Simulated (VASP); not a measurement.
The system is RbSrCl3.

```
CELL_PARAMETERS angstrom
5.69630 0.00000 0.00000
0.00000 5.69630 0.00000
0.00000 0.00000 5.69630
ATOMIC_POSITIONS crystal
Rb 0.50000 0.50000 0.50000
Sr 0.00000 0.00000 0.00000
Cl 0.50000 0.00000 0.00000
Cl 0.00000 0.50000 0.00000
Cl 0.00000 0.00000 0.50000
```

The cell comes from a database or a generator and needn't be the stable form of this composition.

- Program: VASP 6.6.1
- Task: relaxation of cell and atoms
- Functional: r2SCAN
- Dispersion: D3(BJ)
- Potentials or basis: VASP PAW PBE potentials, release 64 (Rb_sv, Sr_sv, Cl)
- Cutoff: 600 eV
- k mesh: 3 × 3 × 3
- Occupations: gaussian, width 0.01 eV
- Spin: no spin polarisation

At the start: pressure -0.8 GPa; volume 36.97 Å³/atom.

How do energy, volume and symmetry change on relaxing?

Over 3 steps the energy falls by 3.9 meV/atom and the volume is 35.56 Å³/atom (-3.8 %); space group Pm-3m (No. 221, to 0.05 Å).

The path:
| step | energy change (eV) | largest force (eV/Å) | pressure (GPa) | volume (Å³) |
| --- | --- | --- | --- | --- |
| 1 | 0.0000 | 0.0000 | -0.85 | 184.83 |
| 2 | -0.0181 | 0.0000 | -0.25 | 179.64 |
| 3 | -0.0196 | 0.0000 | -0.01 | 177.81 |

Final structure:
```yaml
crystal:
  lattice:
    - [5.62321, 0.00000, 0.00000]
    - [0.00000, 5.62321, 0.00000]
    - [0.00000, 0.00000, 5.62321]
  atoms:
    - { symbol: Rb, position: [0.50000, 0.50000, 0.50000] }
    - { symbol: Sr, position: [0.00000, 0.00000, 0.00000] }
    - { symbol: Cl, position: [0.50000, 0.00000, 0.00000] }
    - { symbol: Cl, position: [0.00000, 0.50000, 0.00000] }
    - { symbol: Cl, position: [0.00000, 0.00000, 0.50000] }
```

Caveat: the PAW data sets were made with another functional, which shifts forces and pressure a little.

The r2SCAN+D3(BJ) cell relaxation behind this (5 atoms in its input) needed 3.7 min of wall time on one MPI rank of AMD EPYC 9R45 (Zen 5). The command was `mpirun -np 1 vasp_std > vasp.out`. The host was shared, so the time is rough.
